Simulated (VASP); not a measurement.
# Li2MnNiO4 (P2/m) in VASP: notebook

The runs below take Li2MnNiO4 through single point, with LDA+U.

All numbers are computed with VASP 6.6.1; they aren't measurements. Logs are shortened: lines on timing, memory, paths and dates and some standing lists are left out, and cuts for length are marked.

## (1) The cell of the first run

Symmetry: P2/m, No. 10, monoclinic system. Conventional cell: a = 5.073 Å, b = 2.915 Å, c = 5.118 Å, α = 90.00°, β = 109.68°, γ = 90.00°. Within 2.9 Å of Li (site symmetry 2/m) lie 6 O at 2.17 to 2.24 Å. Li (site symmetry 2/m) has 6 O at 2.08 to 2.10 Å within 2.8 Å. Mn (site symmetry 2/m) has 6 O at 1.92 to 1.97 Å within 2.6 Å. Ni (site symmetry 2/m) has 6 O at 2.05 to 2.10 Å within 2.7 Å. Within 2.6 Å of O (site symmetry m) lie 1 Mn at 1.92 Å and 2 Ni at 2.05 Å and 3 Li at 2.10 to 2.24 Å. Within 2.6 Å of O (site symmetry m) lie 2 Mn at 1.97 Å and 3 Li at 2.08 to 2.17 Å and 1 Ni at 2.10 Å.

## (2) Single point, LDA+U, collinear spin, antiferromagnetic start

Input file INCAR:

```
SYSTEM = Li2MnNiO4
PREC = Accurate ; ENCUT = 520
EDIFF = 1E-7 ; ISMEAR = -1
SIGMA = 0.1 ; LREAL = Auto
LASPH = .True. ; NELM = 150
ALGO = Normal ; ISIF = 2
LWAVE = .False. ; LCHARG = .False.
ISPIN = 2 ; MAGMOM = 0 0 0 0 2.91 -2.91 -1.8 1.8 -0.09 0.09 -0.09 0.09 -0.09 0.09 -0.09 0.09
LORBIT = 11 ; LMAXMIX = 4
LDAU = .True. ; LDAUTYPE = 1
LDAUL = -1 2 2 -1 ; LDAUU = 0 4.9 6.9 0
LDAUJ = 0 0.9 0.9 0 ; LDAUPRINT = 1
NBANDS = 71 ; KPAR = 4
```

Input file KPOINTS:

```
Automatic mesh
0
Gamma
  3 10 6
  0 0 0
```

Input file POSCAR:

```
Li2MnNiO4
1.0
   10.1461200000      0.0000000000      0.0000000000
    0.0000000000      2.9151500000      0.0000000000
   -1.7234650000      0.0000000000      4.8196070000
Li Mn Ni O
4 2 2 8
Direct
    0.0000000000      0.0000000000      0.0000000000
    0.5000000000      0.0000000000      0.0000000000
    0.0000000000      0.5000000000      0.5000000000
    0.5000000000      0.5000000000      0.5000000000
    0.2500000000      0.0000000000      0.5000000000
    0.7500000000      0.0000000000      0.5000000000
    0.2500000000      0.5000000000      0.0000000000
    0.7500000000      0.5000000000      0.0000000000
    0.1374065000      0.0000000000      0.7364190000
    0.6374065000      0.0000000000      0.7364190000
    0.1365315000      0.5000000000      0.2752040000
    0.6365315000      0.5000000000      0.2752040000
    0.3625935000      0.0000000000      0.2635810000
    0.8625935000      0.0000000000      0.2635810000
    0.3634685000      0.5000000000      0.7247960000
    0.8634685000      0.5000000000      0.7247960000
```

Potentials or basis: VASP PAW LDA potentials, release 64 (Li_sv, Mn_pv, Ni, O).

Run with:

```console
$ cat potpaw_LDA.64/Li_sv/POTCAR potpaw_LDA.64/Mn_pv/POTCAR potpaw_LDA.64/Ni/POTCAR potpaw_LDA.64/O/POTCAR > POTCAR
$ mpirun -np 4 vasp_std > vasp.out
```

OUTCAR:

```text
SYSTEM = Li2MnNiO4
   PREC = Accurate
   ENCUT = 520
   EDIFF = 1E-7
   ISMEAR = -1
   LREAL = Auto
   LASPH = .True.
   NELM = 150
   ISIF = 2
   ISPIN = 2
   LORBIT = 11

 ion  position               nearest neighbor table
   1  0.000  0.000  0.000-  11 2.17  16 2.17  11 2.17  16 2.17  14 2.24   9 2.24
   2  0.500  0.000  0.000-  12 2.17  15 2.17  12 2.17  15 2.17  13 2.24  10 2.24
   3  0.000  0.500  0.500-  11 2.08  16 2.08  14 2.10   9 2.10   9 2.10  14 2.10
   4  0.500  0.500  0.500-  12 2.08  15 2.08  13 2.10  10 2.10  10 2.10  13 2.10
   5  0.250  0.000  0.500-   9 1.92  13 1.92  11 1.97  15 1.97  11 1.97  15 1.97   7 2.95   7 2.95
                             7 2.95   7 2.95
   6  0.750  0.000  0.500-  10 1.92  14 1.92  12 1.97  16 1.97  12 1.97  16 1.97   8 2.95   8 2.95
                             8 2.95   8 2.95
   7  0.250  0.500  0.000-   9 2.05  13 2.05   9 2.05  13 2.05  11 2.10  15 2.10   5 2.95   5 2.95
                             5 2.95   5 2.95
   8  0.750  0.500  0.000-  10 2.05  14 2.05  10 2.05  14 2.05  12 2.10  16 2.10   6 2.95   6 2.95
                             6 2.95   6 2.95
   9  0.137  0.000  0.736-   5 1.92   7 2.05   7 2.05   3 2.10   3 2.10   1 2.24
  10  0.637  0.000  0.736-   6 1.92   8 2.05   8 2.05   4 2.10   4 2.10   2 2.24
  11  0.137  0.500  0.275-   5 1.97   5 1.97   3 2.08   7 2.10   1 2.17   1 2.17
  12  0.637  0.500  0.275-   6 1.97   6 1.97   4 2.08   8 2.10   2 2.17   2 2.17
  13  0.363  0.000  0.264-   5 1.92   7 2.05   7 2.05   4 2.10   4 2.10   2 2.24
[... 12 lines left out ...]
 A1 = (  -1.7234650000,   0.0000000000,   4.8196070000)
 A2 = (   0.0000000000,   2.9151500000,   0.0000000000)
 A3 = (  -8.4226550000,   0.0000000000,  -4.8196070000)

Analysis of symmetry for initial positions (statically):
=====================================================================
 Subroutine PRICEL returns following result:

  LATTYP: Found a simple monoclinic cell.
 ALAT       =     5.0730600000
 B/A-ratio  =     0.5746334559
 C/A-ratio  =     1.0089552121
 COS(beta)  =    -0.3367135404
[... 12 lines left out ...]
 Subroutine GETGRP returns: Found  4 space group operations
 (whereof  4 operations were pure point group operations)
 out of a pool of  4 trial point group operations.

The static configuration has the point symmetry C_2h.

Analysis of symmetry for dynamics (positions and initial velocities):
=====================================================================
 Subroutine PRICEL returns following result:

  LATTYP: Found a simple monoclinic cell.
 ALAT       =     5.0730600000
 B/A-ratio  =     0.5746334559
 C/A-ratio  =     1.0089552121
 COS(beta)  =    -0.3367135404
[... 12 lines left out ...]
 Subroutine GETGRP returns: Found  4 space group operations
 (whereof  4 operations were pure point group operations)
 out of a pool of  4 trial point group operations.

[... 316 lines left out ...]

 Free energy of the ion-electron system (eV)
  ---------------------------------------------------
  ext. energy  EPLUGINS =         0.00000000
  ---------------------------------------------------
  free energy    TOTEN  =      -105.40707274 eV

  energy without entropy =     -105.40527777  energy(sigma->0) =     -105.40617526

 E-fermi :   4.7865     XC(G=0): -11.9077

 val. band max:        4.3519208088   @ k =   0.0000   0.0000   0.5000
 cond. band min:       5.4029073228   @ k =   0.3333   0.3000   0.1667
 fundamental gap:      1.0509865140
 Fermi energy:         4.7864825895

 spin component 1

 k-point     1 :       0.0000    0.0000    0.0000
  band No.  band energies     occupation
      1     -46.1072      1.00000
      2     -46.0732      1.00000
      3     -45.9247      1.00000
      4     -43.1075      1.00000
      5     -43.1029      1.00000
      6     -42.9589      1.00000
[... 3257 lines left out ...]
     64      12.6790      0.00000
     65      13.1047      0.00000

 [... further k-points ...]

 [bands above 65 left out]

------------------------ aborting loop because EDIFF is reached ----------------------------------------

  FORCE on cell =-STRESS in cart. coord.  units (eV):
  Direction    XX          YY          ZZ          XY          YZ          ZX
  --------------------------------------------------------------------------------------
  -------------------------------------------------------------------------------------
  Total      -12.1000866    -14.8588795    -14.5490009      0.0000000      0.0000000      0.8983314
  in kB     -135.9961248   -167.0029394   -163.5201312      0.0000000      0.0000000     10.0965884
  external PRESSURE =    -155.5063985 kB  Pullay stress =       0.0000000 kB

 VOLUME and BASIS-vectors are now :
 -----------------------------------------------------------------------------
  energy-cutoff  :      520.00
  volume of cell :      142.55
      direct lattice vectors                 reciprocal lattice vectors
    10.146120000  0.000000000  0.000000000     0.098559844  0.000000000  0.035244459
     0.000000000  2.915150000  0.000000000     0.000000000  0.343035521  0.000000000
    -1.723465000  0.000000000  4.819607000     0.000000000  0.000000000  0.207485797

 POSITION                                       TOTAL-FORCE (eV/Angst)
 -----------------------------------------------------------------------------------
      0.00000      0.00000      0.00000         0.000000      0.000000      0.000000
      5.07306      0.00000      0.00000         0.000000      0.000000      0.000000
     -0.86173      1.45758      2.40980         0.000000      0.000000      0.000000
      4.21133      1.45758      2.40980         0.000000     -0.000000      0.000000
      1.67480      0.00000      2.40980         0.000000      0.000000      0.000000
      6.74786      0.00000      2.40980         0.000000      0.000000     -0.000000
[... 8 lines left out ...]
      2.43863      1.45758      3.49323        -0.664481      0.000000     -0.346097
      7.51169      1.45758      3.49323        -0.664481     -0.000000     -0.346097
 -----------------------------------------------------------------------------------
    total drift:                                0.000000      0.000000      0.000000

  FREE ENERGIE OF THE ION-ELECTRON SYSTEM (eV)
  ---------------------------------------------------
  free  energy   TOTEN  =      -105.4070727446 eV

  energy  without entropy=     -105.4052777737  energy(sigma->0) =     -105.40617526

 total charge

# of ion       s       p       d       tot
------------------------------------------
    1        2.009   0.053   0.000   2.062
    2        2.009   0.053   0.000   2.062
    3        2.019   0.075   0.000   2.094
    4        2.019   0.075   0.000   2.094
    5        0.339   6.427   4.820  11.586
    6        0.339   6.427   4.820  11.586
[... 8 lines left out ...]
   15        1.547   3.430   0.000   4.977
   16        1.547   3.430   0.000   4.977
--------------------------------------------------
tot         21.832  41.522  26.234  89.588

 magnetization (x)

# of ion       s       p       d       tot
------------------------------------------
    1        0.000   0.000   0.000   0.000
    2        0.000   0.000   0.000   0.000
    3        0.000   0.000   0.000   0.000
    4        0.000   0.000   0.000   0.000
    5        0.017   0.024   2.894   2.935
    6       -0.017  -0.024  -2.894  -2.935
[... 8 lines left out ...]
   15       -0.003  -0.054   0.000  -0.057
   16        0.003   0.054   0.000   0.057
--------------------------------------------------
tot          0.000   0.000   0.000   0.000
```

OSZICAR:

```text
N       E                     dE             d eps       ncg     rms          rms(c)
DAV:   1     0.136707732949E+04    0.13671E+04   -0.50706E+04 17104   0.181E+03
DAV:   2     0.955335966479E+02   -0.12715E+04   -0.11673E+04 17454   0.524E+02
DAV:   3    -0.107413707031E+03   -0.20295E+03   -0.19356E+03 18920   0.207E+02
[... 17 lines left out ...]
DAV:  21    -0.105407066226E+03   -0.16214E-04   -0.16702E-05 26738   0.680E-02    0.711E-03
DAV:  22    -0.105407071368E+03   -0.51419E-05   -0.10878E-05 26409   0.414E-02    0.564E-03
DAV:  23    -0.105407072450E+03   -0.10816E-05   -0.29358E-06 24866   0.186E-02    0.303E-03
DAV:  24    -0.105407072702E+03   -0.25201E-06   -0.86017E-07 22649   0.120E-02    0.154E-03
DAV:  25    -0.105407072745E+03   -0.43023E-07   -0.33420E-07 18591   0.370E-03
   1 F= -.10540707E+03 E0= -.10540618E+03  d E =-.179497E-02  mag=    -0.0000
```

It took 21 min on 4 MPI ranks of Intel Xeon Platinum 8259CL at 2.50GHz (Skylake/Cascade Lake), shared host; peak memory 0.75 GiB.

What came out:

```
Free energy                                           : -105.4071 eV
Largest force                                         : 0.749 eV/Å
Band gap on the k mesh                                : 1.05 eV
Net moment                                            : 0.00 μB per cell
Site moments                                          : Li +0.00; Mn +2.94, -2.94; Ni -1.72, +1.72; O -0.06, +0.06 μB
Valence electrons inside the program's atomic spheres : Li 2.06, 2.09; Mn 11.59; Ni 9.14; O 4.98
```

Forces in eV/Å, atoms in the order of the input:
```
Li   0.000  0.000  0.000
Li   0.000  0.000  0.000
Li   0.000  0.000  0.000
Li   0.000  0.000  0.000
Mn   0.000  0.000  0.000
Mn   0.000  0.000  0.000
Ni   0.000  0.000  0.000
Ni   0.000  0.000  0.000
O    0.704  0.000  0.217
O    0.704  0.000  0.217
O    0.664  0.000  0.346
O    0.664  0.000  0.346
O   -0.704  0.000 -0.217
O   -0.704  0.000 -0.217
O   -0.664  0.000 -0.346
O   -0.664  0.000 -0.346
```

Levels at points of the mesh, in eV from the valence-band top:
Spin up:
```
           k point  band 51  band 52  band 53  band 54  band 55  band 56
(0.00, 0.00, 0.00)    -0.89    -0.47    -0.46     1.64     1.76     2.02
(0.00, 0.50, 0.00)    -1.37    -1.36    -0.35     1.28     1.74     2.33
(0.00, 0.00, 0.50)    -0.81    -0.71     0.00     1.34     1.63     1.71
(0.00, 0.50, 0.50)    -1.70    -0.76    -0.58     1.33     2.09     2.40
```
Spin down:
```
           k point  band 51  band 52  band 53  band 54  band 55  band 56
(0.00, 0.00, 0.00)    -0.89    -0.47    -0.46     1.64     1.76     2.02
(0.00, 0.50, 0.00)    -1.37    -1.36    -0.35     1.28     1.74     2.33
(0.00, 0.00, 0.50)    -0.81    -0.71     0.00     1.34     1.63     1.71
(0.00, 0.50, 0.50)    -1.70    -0.76    -0.58     1.33     2.09     2.40
```

Eigenvalues of the final occupation matrices:
| site | spin | trace | eigenvalues |
| --- | --- | --- | --- |
| site 5 d | 1 | 3.87 | 0.47 0.51 0.96 0.97 0.97 |
| site 5 d | 2 | 0.98 | 0.07 0.11 0.11 0.33 0.36 |
| site 6 d | 1 | 0.98 | 0.07 0.11 0.11 0.33 0.36 |
| site 6 d | 2 | 3.87 | 0.47 0.51 0.96 0.97 0.97 |
| site 7 d | 1 | 3.30 | 0.16 0.20 0.98 0.98 0.99 |
| site 7 d | 2 | 5.03 | 0.98 0.98 0.98 1.04 1.05 |
| site 8 d | 1 | 5.03 | 0.98 0.98 0.98 1.04 1.05 |
| site 8 d | 2 | 3.30 | 0.16 0.20 0.98 0.98 0.99 |

Caveat: the cutoff is under 1.25 times the usual one of these potentials, so pressure, stress and relaxed cells hold a basis-set (Pulay) error. The state reached can hang on the start; a lower one may exist.

## (3) Single point, LDA+U, collinear spin, antiferromagnetic start

Input file INCAR:

```
SYSTEM = Li2MnNiO4
PREC     = Accurate       ! precision mode
ENCUT    = 520            ! plane-wave cutoff, eV
EDIFF    = 1E-6           ! SCF threshold, eV
ISMEAR   = -1             ! smearing method
SIGMA    = 0.1            ! smearing width, eV
LREAL    = Auto         
LASPH    = .TRUE.         ! aspherical terms in the spheres
NELM     = 150            ! most SCF steps
ALGO     = Normal         ! electronic algorithm
ISIF     = 2              ! what is computed and relaxed
LWAVE    = .FALSE.        ! write WAVECAR
LCHARG   = .FALSE.        ! write CHGCAR
ISPIN    = 2              ! spin polarisation
MAGMOM   = 0 0 0 0 3.06 -3.06 1.78 -1.78 -0.12 0.12 -0.03 0.03 0.07 -0.07 -0.14 0.14 ! initial moments
LORBIT   = 11             ! projections on sites
LMAXMIX  = 4              ! l up to which the mixer works
LDAU     = .TRUE.         ! DFT+U
LDAUTYPE = 2            
LDAUL    = -1 2 2 -1      ! shell
LDAUU    = 0 4 6 0        ! U, eV
LDAUJ    = 0 0 0 0      
LDAUPRINT= 1            
NBANDS   = 71             ! bands
KPAR     = 4
```

Input file KPOINTS:

```
Automatic mesh
0
G
  6 10 3
  0 0 0
```

Input file POSCAR:

```
Li2MnNiO4
1.0
    5.0730600000      0.0000000000      0.0000000000
    0.0000000000      2.9151500000      0.0000000000
   -3.4469300000      0.0000000000      9.6392140000
Li Mn Ni O
4 2 2 8
Direct
    0.0000000000      0.0000000000      0.0000000000
    0.0000000000      0.0000000000      0.5000000000
    0.0000000000      0.5000000000      0.2500000000
    0.0000000000      0.5000000000      0.7500000000
    0.5000000000      0.0000000000      0.2500000000
    0.5000000000      0.0000000000      0.7500000000
    0.5000000000      0.5000000000      0.0000000000
    0.5000000000      0.5000000000      0.5000000000
    0.2748130000      0.0000000000      0.3682095000
    0.2748130000      0.0000000000      0.8682095000
    0.2730630000      0.5000000000      0.1376020000
    0.2730630000      0.5000000000      0.6376020000
    0.7251870000      0.0000000000      0.1317905000
    0.7251870000      0.0000000000      0.6317905000
    0.7269370000      0.5000000000      0.3623980000
    0.7269370000      0.5000000000      0.8623980000
```

Potentials or basis: VASP PAW LDA potentials, release 64 (Li_sv, Mn_pv, Ni, O).

Run with:

```console
$ cat potpaw_LDA.64/Li_sv/POTCAR potpaw_LDA.64/Mn_pv/POTCAR potpaw_LDA.64/Ni/POTCAR potpaw_LDA.64/O/POTCAR > POTCAR
$ mpirun -np 4 vasp_std > vasp.out
```

Wall time 19 min (4 MPI ranks of Intel Xeon Platinum 8259CL at 2.50GHz (Skylake/Cascade Lake), shared host); peak memory 0.75 GiB.

It converged, with:

* Free energy: -104.2571 eV
* Largest force: 0.733 eV/Å
* Band gap on the k mesh: 0.74 eV
* Net moment: 0.00 μB per cell
* Site moments: Li -0.00, +0.00; Mn +3.08, -3.08; Ni +1.70, -1.70; O -0.09, +0.09, -0.02, +0.02, +0.07, -0.07, -0.10, +0.10 μB
* Valence electrons inside the program's atomic spheres: Li 2.06, 2.09; Mn 11.59; Ni 9.15; O 4.97, 4.98

Forces in eV/Å, atoms in the order of the input:
```
Li  -0.006  0.000  0.019
Li  -0.006  0.000  0.019
Li  -0.004  0.000 -0.029
Li  -0.004  0.000 -0.029
Mn  -0.075  0.000  0.029
Mn  -0.075  0.000  0.029
Ni  -0.026  0.000 -0.028
Ni  -0.026  0.000 -0.028
O    0.691  0.000  0.242
O    0.691  0.000  0.242
O    0.600  0.000  0.284
O    0.600  0.000  0.284
O   -0.561  0.000 -0.240
O   -0.561  0.000 -0.240
O   -0.620  0.000 -0.277
O   -0.620  0.000 -0.277
```

Levels at points of the mesh, in eV from the valence-band top:
Spin up:
| k point | band 51 | band 52 | band 53 | band 54 | band 55 | band 56 |
| --- | --- | --- | --- | --- | --- | --- |
| (0.00, 0.00, 0.00) | -1.00 | -0.57 | 0.00 | 1.45 | 1.47 | 1.68 |
| (0.50, 0.00, 0.00) | -1.02 | -0.98 | -0.04 | 1.05 | 1.44 | 1.59 |
| (0.00, 0.50, 0.00) | -1.45 | -1.05 | -0.42 | 1.01 | 1.42 | 2.19 |
| (0.50, 0.50, 0.00) | -1.45 | -0.70 | -0.37 | 0.99 | 1.72 | 2.09 |
Spin down:
| k point | band 51 | band 52 | band 53 | band 54 | band 55 | band 56 |
| --- | --- | --- | --- | --- | --- | --- |
| (0.00, 0.00, 0.00) | -1.00 | -0.57 | 0.00 | 1.45 | 1.47 | 1.68 |
| (0.50, 0.00, 0.00) | -1.02 | -0.98 | -0.04 | 1.05 | 1.44 | 1.59 |
| (0.00, 0.50, 0.00) | -1.45 | -1.05 | -0.42 | 1.01 | 1.42 | 2.19 |
| (0.50, 0.50, 0.00) | -1.45 | -0.70 | -0.37 | 0.99 | 1.72 | 2.09 |

Eigenvalues of the final occupation matrices:
```csv
site,spin,trace,eigenvalues
site 5 d,1,3.95,0.51 0.55 0.96 0.97 0.97
site 5 d,2,0.91,0.08 0.11 0.11 0.29 0.33
site 6 d,1,0.91,0.08 0.11 0.11 0.29 0.33
site 6 d,2,3.95,0.51 0.55 0.96 0.97 0.97
site 7 d,1,5.02,0.98 0.98 0.98 1.04 1.04
site 7 d,2,3.32,0.18 0.22 0.97 0.97 0.98
site 8 d,1,3.32,0.18 0.22 0.97 0.97 0.98
site 8 d,2,5.02,0.98 0.98 0.98 1.04 1.04
```

Caveat: the cutoff is under 1.25 times the usual one of these potentials, so pressure, stress and relaxed cells hold a basis-set (Pulay) error. The state reached can hang on the start; a lower one may exist.
